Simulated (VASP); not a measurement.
A run of VASP 6.6.1:

Contents of INCAR:

```
SYSTEM = CrAgO2
  PREC = Accurate
  ENCUT = 520
  EDIFF = 1E-7
  ISMEAR = 0
  SIGMA = 0.05
  LREAL = .False.
  LASPH = .True.
  NELM = 120
  ALGO = Normal
  ISIF = 2
  LWAVE = .False.
  LCHARG = .True.
  ISPIN = 2
  MAGMOM = -1.2 0 0 0
  LORBIT = 11
  LMAXMIX = 4
  LDAU = .True.
  LDAUTYPE = 2
  LDAUL = 2 2 -1
  LDAUU = 4 4 0
  LDAUJ = 0 0 0
  LDAUPRINT = 1
  GGA = PE
  LELF = .True.
  LVHAR = .True.
```

The input KPOINTS:

```
regular mesh
0
Gamma
  7 7 7
  0 0 0
```

POSCAR

```
CrAgO2
1.0
    1.4925004200      0.8616955200      6.1699979900
   -1.4925004200      0.8616955200      6.1699979900
    0.0000000000     -1.7233910300      6.1699979900
Cr Ag O
1 1 2
Direct
    0.5000000000      0.5000000000      0.5000000000
    0.0000000000      0.0000000000      0.0000000000
    0.1119000000      0.1119000000      0.1119000000
    0.8881000000      0.8881000000      0.8881000000
```

Potentials or basis: VASP PAW PBE potentials, release 64 (Cr_pv, Ag, O).

Command:

```console
$ cat potpaw_PBE.64/Cr_pv/POTCAR potpaw_PBE.64/Ag/POTCAR potpaw_PBE.64/O/POTCAR > POTCAR
$ mpirun -np 1 vasp_std > vasp.out
```

Hardware: 1 thread of Intel(R) Xeon(R) Platinum 8488C (Sapphire Rapids) (shared host).

**Question.** Estimate the wall time of this run.

**Answer.** Wall time 3.8 min on 1 thread of Intel(R) Xeon(R) Platinum 8488C (Sapphire Rapids) (shared host), peak memory 0.43 GiB. Counts: scf iterations 18, k points 44.
